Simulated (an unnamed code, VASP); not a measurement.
## Li2O in two plane-wave programs

Wanted: the spread between two codes on one cell, functional and k mesh.

Main program and level: unnamed code; plane waves, with VASP 6.6.1 beside it; band structure at LDA, band structure at PBE and single point at LDA.

## Step 1: Starting point

Symmetry: Fm-3m, No. 225, cubic system. The conventional cell has a = 4.620 Å, b = 4.620 Å, c = 4.620 Å, α = 90.00°, β = 90.00°, γ = 90.00°. Nearest to O lie 8 Li at 2.00 Å. Nearest to Li lie 4 O at 2.00 Å. Farther neighbours and most contacts between anions are not listed.

## Step 2: VASP: band structure, LDA

Levels along a path test the potential and the projectors away from the mesh points.

Lines of VASP's logs that name or quote its potential files are left out.

Contents of INCAR:

```
SYSTEM = Li2O
PREC = Accurate
ENCUT = 580
EDIFF = 1E-06
NELM = 100
ISMEAR = 0
SIGMA = 0.03
LREAL = .FALSE.
ALGO = Normal
GGA = CA
NBANDS = 19
LORBIT = 11
LWAVE = .FALSE.
LCHARG = .FALSE.
KPAR = 4
LASPH = .TRUE.
```

Contents of POSCAR:

```
Li2O
1.0
    0.0000000000      2.3100000000      2.3100000000
    2.3100000000      0.0000000000      2.3100000000
    2.3100000000      2.3100000000      0.0000000000
O Li
1 2
Direct
    0.0000000000      0.0000000000      0.0000000000
    0.7500000000      0.7500000000      0.7500000000
    0.2500000000      0.2500000000      0.2500000000
```

Contents of KPOINTS:

```
Automatic mesh
0
Gamma
8 8 8
0 0 0
```

Contents of KPOINTS_OPT:

```
Line mode
10
Line-mode
Reciprocal
  0.00000000   0.00000000   0.00000000 GAMMA
  0.50000000   0.00000000   0.50000000 X

  0.50000000   0.00000000   0.50000000 X
  0.50000000   0.25000000   0.75000000 W

  0.50000000   0.25000000   0.75000000 W
  0.37500000   0.37500000   0.75000000 K

  0.37500000   0.37500000   0.75000000 K
  0.00000000   0.00000000   0.00000000 GAMMA

  0.00000000   0.00000000   0.00000000 GAMMA
  0.50000000   0.50000000   0.50000000 L

  0.50000000   0.50000000   0.50000000 L
  0.62500000   0.25000000   0.62500000 U

  0.62500000   0.25000000   0.62500000 U
  0.50000000   0.25000000   0.75000000 W

  0.50000000   0.25000000   0.75000000 W
  0.50000000   0.50000000   0.50000000 L

  0.50000000   0.50000000   0.50000000 L
  0.37500000   0.37500000   0.75000000 K

  0.62500000   0.25000000   0.62500000 U
  0.50000000   0.00000000   0.50000000 X
```

PAW data sets: O and Li_sv (LDA family, release 64).

Launch:

```bash
mpirun -np 4 vasp_std
```

Numbers of over 12 decimals in the logs are rounded to 6 here.

What it wrote:

```text
[banner, memory and clock lines left out]
running    4 mpi-ranks, on    1 nodes
 distrk:  each k-point on    1 cores,    4 groups
 distr:  one band on    1 cores,    1 groups

 POSCAR found type information on POSCAR O Li
 POSCAR found :  2 types and       3 ions
 LDA part: xc-table for (Slater(with rela. corr.)+CA(PZ))
 , standard interpolation
 POSCAR, INCAR and KPOINTS ok, starting setup
 FFT: planning ... GRIDC
 FFT: planning ... GRID_SOFT
 FFT: planning ... GRID
 WAVECAR not read
 entering main loop
       N       E                     dE             d eps       ncg     rms          rms(c)
DAV:   1     0.545921752377E+02    0.54592E+02   -0.55827E+03  1102   0.725E+02
DAV:   2    -0.122960779111E+02   -0.66888E+02   -0.63565E+02  1372   0.192E+02
DAV:   3    -0.173121681186E+02   -0.50161E+01   -0.49396E+01  1720   0.385E+01
DAV:   4    -0.174459128219E+02   -0.13374E+00   -0.13366E+00  1329   0.664E+00
DAV:   5    -0.174469318516E+02   -0.10190E-02   -0.10190E-02  1370   0.513E-01    0.722E+00
DAV:   6    -0.158056408086E+02    0.16413E+01   -0.65083E+00  1215   0.102E+01    0.288E+00
DAV:   7    -0.157398729297E+02    0.65768E-01   -0.18345E-01  1340   0.210E+00    0.145E+00
DAV:   8    -0.157129340056E+02    0.26939E-01   -0.89692E-02  1418   0.177E+00    0.495E-01
DAV:   9    -0.157102044227E+02    0.27296E-02   -0.37979E-03  1337   0.414E-01    0.171E-01
DAV:  10    -0.157100436035E+02    0.16082E-03   -0.56583E-04  1393   0.162E-01    0.353E-02
DAV:  11    -0.157100246950E+02    0.18909E-04   -0.60425E-05  1313   0.544E-02    0.931E-03
DAV:  12    -0.157100263983E+02   -0.17033E-05   -0.65423E-06  1776   0.174E-02    0.122E-02
DAV:  13    -0.157100247300E+02    0.16683E-05   -0.42486E-06  1213   0.134E-02    0.134E-03
DAV:  14    -0.157100247270E+02    0.30235E-08   -0.12109E-07   692   0.232E-03
   1 F= -.15710025E+02 E0= -.15710025E+02  d E =-.489318E-17
 Start KPOINTS_OPT (optional k-point list driver)
k-point batch [1-29\100]
       N       E                     dE             ncg
DAV:   1    -0.359625959229E+04   -0.17318E+05     1110
DAV:   2    -0.538049464414E+04   -0.17842E+04     1425
DAV:   3    -0.552511012814E+04   -0.14462E+03     1684
DAV:   4    -0.552873442428E+04   -0.36243E+01     1326
DAV:   5    -0.552877410947E+04   -0.39685E-01     1399
DAV:   6    -0.552877466394E+04   -0.55447E-03     1321
DAV:   7    -0.552877467030E+04   -0.63633E-05     1237
DAV:   8    -0.552877467042E+04   -0.11497E-06      866
[...]
k-point batch [88-100\100]
       N       E                     dE             ncg
DAV:   1     0.671969280062E+04   -0.94472E+04      494
DAV:   2     0.593718560231E+04   -0.78251E+03      655
DAV:   3     0.586861630709E+04   -0.68569E+02      760
DAV:   4     0.586713357764E+04   -0.14827E+01      593
DAV:   5     0.586711666640E+04   -0.16911E-01      614
DAV:   6     0.586711641908E+04   -0.24732E-03      617
DAV:   7     0.586711641540E+04   -0.36868E-05      590
DAV:   8     0.586711641533E+04   -0.64854E-07      395
```

Hardware: 4 MPI ranks of AMD EPYC 7R43 (Zen 3), shared host.

OUTCAR, selected parts (step 2):

```text
ion  position               nearest neighbor table
   1  0.000  0.000  0.000-   2 2.00   2 2.00   2 2.00   2 2.00   3 2.00   3 2.00   3 2.00   3 2.00

  LATTYP: Found a face centered cubic cell.
 ALAT       =     4.6200000000

 Subroutine GETGRP returns: Found 48 space group operations
 (whereof 48 operations were pure point group operations)

The static configuration has the point symmetry O_h .

 Found     29 irreducible k-points:

   k-points           NKPTS =     29   k-points in BZ     NKDIM =     29   number of bands    NBANDS=     19

   dimension x,y,z NGX =    28 NGY =   28 NGZ =   28
   dimension x,y,z NGXF=    56 NGYF=   56 NGZF=   56

   ENCUT  =  580.0 eV  42.63 Ry    6.53 a.u.   6.42  6.42  6.42*2*pi/ulx,y,z

   NELECT =      12.0000    total number of electrons

 k-points in reciprocal lattice and weights: Automatic mesh
   0.00000000  0.00000000  0.00000000       0.002
   0.12500000  0.00000000  0.00000000       0.016
   0.25000000  0.00000000  0.00000000       0.016
   0.37500000  0.00000000  0.00000000       0.016
   0.50000000  0.00000000  0.00000000       0.008
   0.12500000  0.12500000  0.00000000       0.012
   0.25000000  0.12500000  0.00000000       0.047
   0.37500000  0.12500000  0.00000000       0.047
   0.50000000  0.12500000  0.00000000       0.047
[...]
-0.37500000  0.50000000  0.12500000       0.023
  -0.25000000  0.50000000  0.25000000       0.012

 average (electrostatic) potential at core
       1 -72.1056       2 -63.3327       3 -63.3327

 E-fermi :   1.3112

 k-point     1 :       0.0000    0.0000    0.0000
  band No.  band energies     occupation
    ...
      2     -40.3790      2.00000
      3     -13.9582      2.00000
      4       1.1452      2.00000
      5       1.1452      2.00000
      6       1.1452      2.00000
      7       6.3987      0.00000
      8      12.7281      0.00000
      9      12.7281      0.00000
     10      12.7281      0.00000
     11      19.8627      0.00000
    ...

 k-point     2 :       0.1250    0.0000    0.0000
  band No.  band energies     occupation
    ...
      2     -40.3915      2.00000
      3     -13.9288      2.00000
      4       0.6286      2.00000
      5       1.0701      2.00000
      6       1.0701      2.00000
      7       6.8005      0.00000
      8      12.7725      0.00000
      9      12.9476      0.00000
     10      12.9476      0.00000
     11      18.5283      0.00000
    ...

 k-point     3 :       0.2500    0.0000    0.0000
  band No.  band energies     occupation
    ...
      2     -40.4263      2.00000
      3     -13.8540      2.00000
      4      -0.4258      2.00000
      5       0.9003      2.00000
      6       0.9003      2.00000
      7       7.7671      0.00000
      8      12.6138      0.00000
      9      13.2253      0.00000
     10      13.2253      0.00000
     11      17.6517      0.00000
    ...

  Total       -1.0522125     -1.0522125     -1.0522125     -0.0000000     -0.0000000     -0.0000000
  in kB      -68.3829900    -68.3829900    -68.3829900     -0.0000000     -0.0000000     -0.0000000
  external PRESSURE =     -68.3829900 kB  Pullay stress =       0.0000000 kB

  energy-cutoff  :      580.00
  volume of cell :       24.65
      direct lattice vectors                 reciprocal lattice vectors
     0.000000000  2.310000000  2.310000000    -0.216450216  0.216450216  0.216450216
     2.310000000  0.000000000  2.310000000     0.216450216 -0.216450216  0.216450216
     2.310000000  2.310000000  0.000000000     0.216450216  0.216450216 -0.216450216

 POSITION                                       TOTAL-FORCE (eV/Angst)
 -----------------------------------------------------------------------------------
      0.00000      0.00000      0.00000        -0.000000      0.000000     -0.000000
      3.46500      3.46500      3.46500        -0.000000     -0.000000     -0.000000
      1.15500      1.15500      1.15500         0.000000     -0.000000      0.000000
 -----------------------------------------------------------------------------------
    total drift:                                0.000000      0.000000      0.000000

  FREE ENERGIE OF THE ION-ELECTRON SYSTEM (eV)
  ---------------------------------------------------
  free  energy   TOTEN  =       -15.7100247270 eV

  energy  without entropy=      -15.7100247270  energy(sigma->0) =      -15.71002473

 total charge
# of ion       s       p       d       tot
------------------------------------------
    1        1.520   3.477   0.000   4.996
    2        2.035   0.106   0.000   2.141
    3        2.035   0.106   0.000   2.141
--------------------------------------------------
tot          5.589   3.689   0.000   9.278

[... 3 further parts left out ...]
```

The run ends at a pressure of -6.84 GPa.

## Step 3: unnamed code: band structure, LDA

The unnamed code runs on its default PAW (the set named soft_2) files.

The same cell, functional (in two slightly different forms), mesh and smearing now go to the unnamed code, which takes its cutoff from its data sets.

Contents of input.yaml:

```yaml
crystal:
  lattice:
    - [0.0, 2.31, 2.31]
    - [2.31, 0.0, 2.31]
    - [2.31, 2.31, 0.0]
  atoms:
    - { symbol: O, position: [0.0, 0.0, 0.0] }
    - { symbol: Li, position: [0.75, 0.75, 0.75] }
    - { symbol: Li, position: [0.25, 0.25, 0.25] }
hamiltonian:
  xc: lda
  pseudopotentials: { kind: paw }
kpoints:
  mp_grid: { grid: [8, 8, 8] }
  band_path:
    path:
      - [0.0, 0.0, 0.0]
      - [0.16667, 0.0, 0.16667]
      - [0.33333, 0.0, 0.33333]
      - [0.5, 0.0, 0.5]
      - [0.5, 0.08333, 0.58333]
      - [0.5, 0.19444, 0.69444]
      - [0.5, 0.25, 0.75]
      - [0.45833, 0.29167, 0.75]
      - [0.40278, 0.34722, 0.75]
      - [0.375, 0.375, 0.75]
      - [0.20833, 0.20833, 0.41667]
      - [0.08333, 0.08333, 0.16667]
      - [0.0, 0.0, 0.0]
      - [0.22222, 0.22222, 0.22222]
      - [0.38889, 0.38889, 0.38889]
      - [0.51389, 0.47222, 0.51389]
      - [0.55556, 0.38889, 0.55556]
      - [0.61111, 0.27778, 0.61111]
      - [0.61111, 0.25, 0.63889]
      - [0.56944, 0.25, 0.68056]
      - [0.51389, 0.25, 0.73611]
      - [0.5, 0.27778, 0.72222]
      - [0.5, 0.38889, 0.61111]
      - [0.5, 0.47222, 0.52778]
      - [0.48611, 0.48611, 0.52778]
      - [0.43056, 0.43056, 0.63889]
      - [0.38889, 0.38889, 0.72222]
      - [0.59722, 0.19444, 0.59722]
      - [0.55556, 0.11111, 0.55556]
      - [0.5, 0.0, 0.5]
    npoints: 1
scf:
  occupations: { method: gaussian, width: 0.03 }
  n_extra_bands: 7
output:
  forces: true
  stress: true
  eigenvalues: true
```

Launch:

```bash
dft run input.yaml --threads 2 --pin off --max-ram 4608MiB --backend cpu --events-out ev --progress --plain --runs-dir out
```

What it wrote:

```text
scf.n_extra_bands = 7 over 6 filled bands (N_el = 12.0): the run solves 13 bands
Engine: dft, aarch64-unknown-linux-gnu
Pseudopotentials: kind: paw
Pseudopotential: O, paw, valence charge 6, recommended cutoff 420 eV (normal), O.paw
Pseudopotential: Li, paw, valence charge 3, recommended cutoff 420 eV (normal), Li.paw
Functional definition: SPW92
  exchange = slater_x
  correlation = pw_c
Crystal: 3 atoms, lattice volume = 24.653 Å³
Basis set: ecut = 420 eV, 531 PW (Γ)
Bands: 13, of which v1, the nominal top of the filled ones, is band 6 counted from 1 (5 counted from 0)
Symmetry: 48 space group operations
Space group: Fm-3m (ITA 225), of the structure as read, at distance tolerance 2.9e-5 Å
k-points: 29 of 512
Non-local potential: O, projectors of the file, l = 0: 2, l = 1: 2, l = 2: 1
Non-local potential: Li, projectors of the file, l = 0: 3, l = 1: 2, l = 2: 1
PAW form: soft (Blöchl's): semilocal exchange-correlation on the pseudo side does not see the compensation charge
PAW frozen core: O, regenerated for the run's functional, and the local potential with it (the file was generated under x = pbe(κ = 0.804, μ = 0.219515), c = pbe(β = 0.066725))
PAW one-centre angular grid: O, 110 points (default); XC on 64 Gauss nodes
PAW one-centre angular grid: Li, 110 points (default); XC on 64 Gauss nodes
Initial density: superposition of atomic densities (neutral atoms: chi_scale 0, normalization atom), corrected by the library's trained network
Initial wavefunctions: pseudopotential atomic-orbital guess
Functional: x = slater, c = lda
SCF iter   1: F=—  HF=-961.901958 eV  |F-HF|=—  |Δ(HF+E_count)|=         —  Δρ=1.60e-2  dr2=5.54e-2  ethr=1.77e-3  ⟨swp⟩=4.3  Hψ=1883  notcnv=0  defer=3
preconditioner: auto → none  [insulator: Δε(μ)=4.573 eV  Ē_g=18.884 eV  σ=0.030 eV  W_gap=1.00  n_scr=8 (ndim 8)  ℏωp=21.2 eV  f_vac=0.000  D(μ)=0.00/eV (n_scr^D=0)  ε∞_Penn≈2.3]
SCF iter   2: F=—  HF=-961.881151 eV  |F-HF|=—  |Δ(HF+E_count)|=   2.08e-2  Δρ=5.89e-3  dr2=8.38e-3  ethr=4.62e-4  ⟨swp⟩=2.0  Hψ=728  notcnv=0  defer=49
SCF iter   3: F=—  HF=-961.877491 eV  |F-HF|=—  |Δ(HF+E_count)|=   3.66e-3  Δρ=6.02e-4  dr2=5.48e-5  ethr=6.98e-5  ⟨swp⟩=3.0  Hψ=622  notcnv=0  defer=55
SCF iter   4: F=—  HF=-961.877477 eV  |F-HF|=—  |Δ(HF+E_count)|=   1.42e-5  Δρ=3.58e-5  dr2=2.34e-7  ethr=4.56e-7  ⟨swp⟩=1.2  Hψ=342  notcnv=0  defer=55
iter 5 did not close the SCF: its close was put off for the readings that it lacked (scf_convergence_deferred on its scf_iter line)
SCF iter   5: F=-961.877477 eV  HF=-961.877477 eV  |F-HF|=4.00e-9  |Δ(HF+E_count)|=   1.06e-8  Δρ=8.65e-6  dr2=8.10e-9  ethr=1.95e-9  ⟨swp⟩=2.2  Hψ=425  notcnv=0  defer=55
SCF iter   6: F=-961.877477 eV  HF=-961.877477 eV  |F-HF|=1.72e-11  |Δ(HF+E_count)|=  1.93e-10  Δρ=5.49e-7  dr2=5.45e-11  ethr=6.75e-11  ⟨swp⟩=5.0  Hψ=1434  notcnv=0
SCF 1 converged in 6 iterations: F = -961.877477 eV  dr2 = 5.45e-11
  greatest PAW one-centre occupation: 1.000 electrons in one spin orbital (limit 2), on the Li atom at site 2 (counted from 0), in its partial waves of l = 0
NSCF: frozen V_eff on 30 k-points
SCF converged after 6 iterations
Free energy (F): -961.877477 eV
Harris-Foulkes:  -961.877477 eV  (|F-HF|=1.72e-11)
Internal energy: -961.877477 eV  (E = F + TS)
E sigma→0 (E₀):  -961.877477 eV
Fermi energy:    4.955422 eV
--- Per-component energies (eV) ---
  E_band       = -173.262842
  E_kinetic    = 220.981099
  E_local      = -566.556540  (includes V_loc(G=0)·N_el)
  E_nonlocal   = -15.766324
  E_hartree    = 185.649992
  E_xc         = -95.644215
  E_vxc        = -123.427796  (∫ρ·V_xc dr)
  E_paw        = -184.258011  (= ΣΔE_a)
  E_vpaw       = -59.796039  (= ΣTr[D̂ρ^β])
  E_aug_tail   = 0.002667  (compensation charges beyond the density's cutoff)
  E_ewald      = -506.383066
  E_core_change = 0.096921  (= ΣΔE_core)
  E_smearing   = -0.000000  (= −TS)
  E_closure    = -0.000000  (closes the sum)
  Σ components = -961.877477   (vs F -961.877477, Δ=0.00e0)
--- Forces (eV/Å), atoms counted from 1 ---
  atom   1  O     -0.00000000     0.00000000     0.00000000
  atom   2  Li    -0.00000000    -0.00000000     0.00000000
  atom   3  Li    -0.00000000     0.00000000     0.00000000
  max |Σ_I F_I| component: 4.63e-17 eV/Å
--- Stress (GPa, compression-positive) ---
       -6.631745      -0.000000      -0.000000
        0.000000      -6.631745       0.000000
       -0.000000      -0.000000      -6.631745
  P = ⅓ Tr σ = -6.6317 GPa (-66.317 kbar)
--- Band table (eV; the first three rows and the last of 29) ---
  k-point 0: bands = [... 2 lower, -12.5575, 2.5497, 2.5497, 2.5497, 7.7907, 14.1535, 14.1535, 14.1535, ... 3 higher]
  k-point 1: bands = [... 2 lower, -12.5288, 2.0345, 2.4763, 2.4763, 8.1948, 14.1941, 14.3722, 14.3722, ... 3 higher]
  k-point 2: bands = [... 2 lower, -12.4557, 0.9816, 2.3070, 2.3070, 9.1651, 14.0270, 14.6491, 14.6491, ... 3 higher]
  k-point 28: bands = [... 2 lower, -12.2873, 0.6707, 1.0463, 1.0463, 9.5860, 12.7317, 16.4400, 16.4400, ... 3 higher]
```

The job ended after 1.1 s (2 threads of Arm Neoverse N1, shared host; peak memory 0.25 GiB).

## Step 4: Side by side

Known differences besides the PAW data sets themselves: the two LDA forms differ slightly; the cutoff is 420 eV in the unnamed code and 580 eV in VASP; the unnamed code makes its cores anew for this functional, VASP keeps those of its LDA data sets. Total energies have different zeros and are not compared.

Compared:

```
                     quantity  unnamed  VASP  difference
               pressure (GPa)   -6.63  -6.84       +0.21
gap over the path points (eV)   4.811  4.795      +0.016
```

Levels at points of the path, from each program's valence-band top (eV; 3 filled, then empty):

```csv
k (reciprocal lattice),unnamed code,VASP
0.000 0.000 0.000,0.00 0.00 0.00 5.24 11.60 11.60,0.00 0.00 0.00 5.25 11.58 11.58
0.167 0.000 0.167,-0.62 -0.40 -0.40 5.90 11.89 11.89,-0.62 -0.40 -0.40 5.91 11.88 11.88
0.333 0.000 0.333,-1.37 -1.10 -1.10 5.57 12.71 12.71,-1.37 -1.11 -1.11 5.56 12.70 12.70
0.500 0.000 0.500,-1.59 -1.42 -1.42 4.81 13.25 13.25,-1.59 -1.43 -1.43 4.79 13.24 13.24
0.500 0.083 0.583,-1.58 -1.55 -1.43 5.24 12.55 13.34,-1.58 -1.55 -1.44 5.23 12.54 13.33
0.500 0.194 0.694,-1.83 -1.53 -1.48 6.65 10.64 13.67,-1.84 -1.53 -1.48 6.64 10.64 13.67
0.500 0.250 0.750,-1.88 -1.50 -1.50 7.04 10.18 13.89,-1.89 -1.50 -1.50 7.02 10.17 13.89
0.458 0.292 0.750,-1.94 -1.52 -1.38 6.86 10.45 13.65,-1.95 -1.52 -1.38 6.84 10.45 13.65
0.403 0.347 0.750,-2.05 -1.52 -1.16 6.46 11.21 13.16,-2.05 -1.52 -1.16 6.45 11.21 13.15
0.375 0.375 0.750,-2.06 -1.52 -1.12 6.40 11.39 13.03,-2.07 -1.52 -1.12 6.39 11.39 13.02
```

Among the levels compared (up to four filled and three empty ones at each point), filled levels agree within 7 meV and empty ones within 21 meV. The unnamed code's pressure holds a Pulay correction of 0.69 GPa; VASP's holds none.

## Step 5: Further runs

An all-electron run, which needs no data sets, serves as referee.

```csv
run,difference in gap over the path points (eV)
as above,0.016
The unnamed code's all-electron LAPW method,0.014
```

The further unnamed-code run took 5.6 s on 2 threads of Arm Neoverse N1, shared host.

## Step 6: unnamed code: band structure, PBE

Levels along a path test the potential and the projectors away from the mesh points.

input.yaml: that of step 3 with these lines changed.

```diff
@@ -10,3 +10,3 @@
 hamiltonian:
-  xc: lda
+  xc: pbe
   pseudopotentials: { kind: paw }
```

What it wrote:

```text
[...]
Crystal: 3 atoms, lattice volume = 24.653 Å³
Basis set: ecut = 420 eV, 531 PW (Γ), exchange–correlation on 48×48×48 points (8 copies of the dense FFT grid, shifted against one another)
Bands: 13, of which v1, the nominal top of the filled ones, is band 6 counted from 1 (5 counted from 0)
Symmetry: 48 space group operations
[...]
k-points: 29 of 512
[...]
k-point 0: bands = [... 2 lower, -12.5132, 2.9282, 2.9282, 2.9282, 8.1925, 14.8707, 14.8707, 14.8707, ... 3 higher]
  k-point 1: bands = [... 2 lower, -12.4834, 2.4184, 2.8572, 2.8572, 8.6109, 14.8871, 15.0855, 15.0855, ... 3 higher]
  k-point 2: bands = [... 2 lower, -12.4077, 1.3785, 2.6938, 2.6938, 9.6114, 14.6575, 15.3451, 15.3451, ... 3 higher]
  k-point 28: bands = [... 2 lower, -12.2324, 1.1118, 1.4417, 1.4417, 10.1097, 13.3567, 17.0325, 17.0325, ... 3 higher]
[key lines of the parts left out:]
SCF converged after 6 iterations
Free energy (F): -979.862693 eV
Fermi energy:    5.423962 eV
P = ⅓ Tr σ = 0.3187 GPa (3.187 kbar)
```

Elapsed: 1.2 s, on 2 threads; peak memory 0.26 GiB; 1.9 s of CPU time.

[end of part 1 of 2]

[Lines on the potential files, build, host, timing and source positions are cut from VASP's logs without a mark.]

[Logs are printed without paths, hosts, clocks, repeated set-up lines and the standing remarks that a program may print on its own settings, such as how far it seeks lower states.]

[Hosts, paths, dates, database ids (printed as entryN), source tags and the programs' standing remarks are cut or masked in the printed files.]
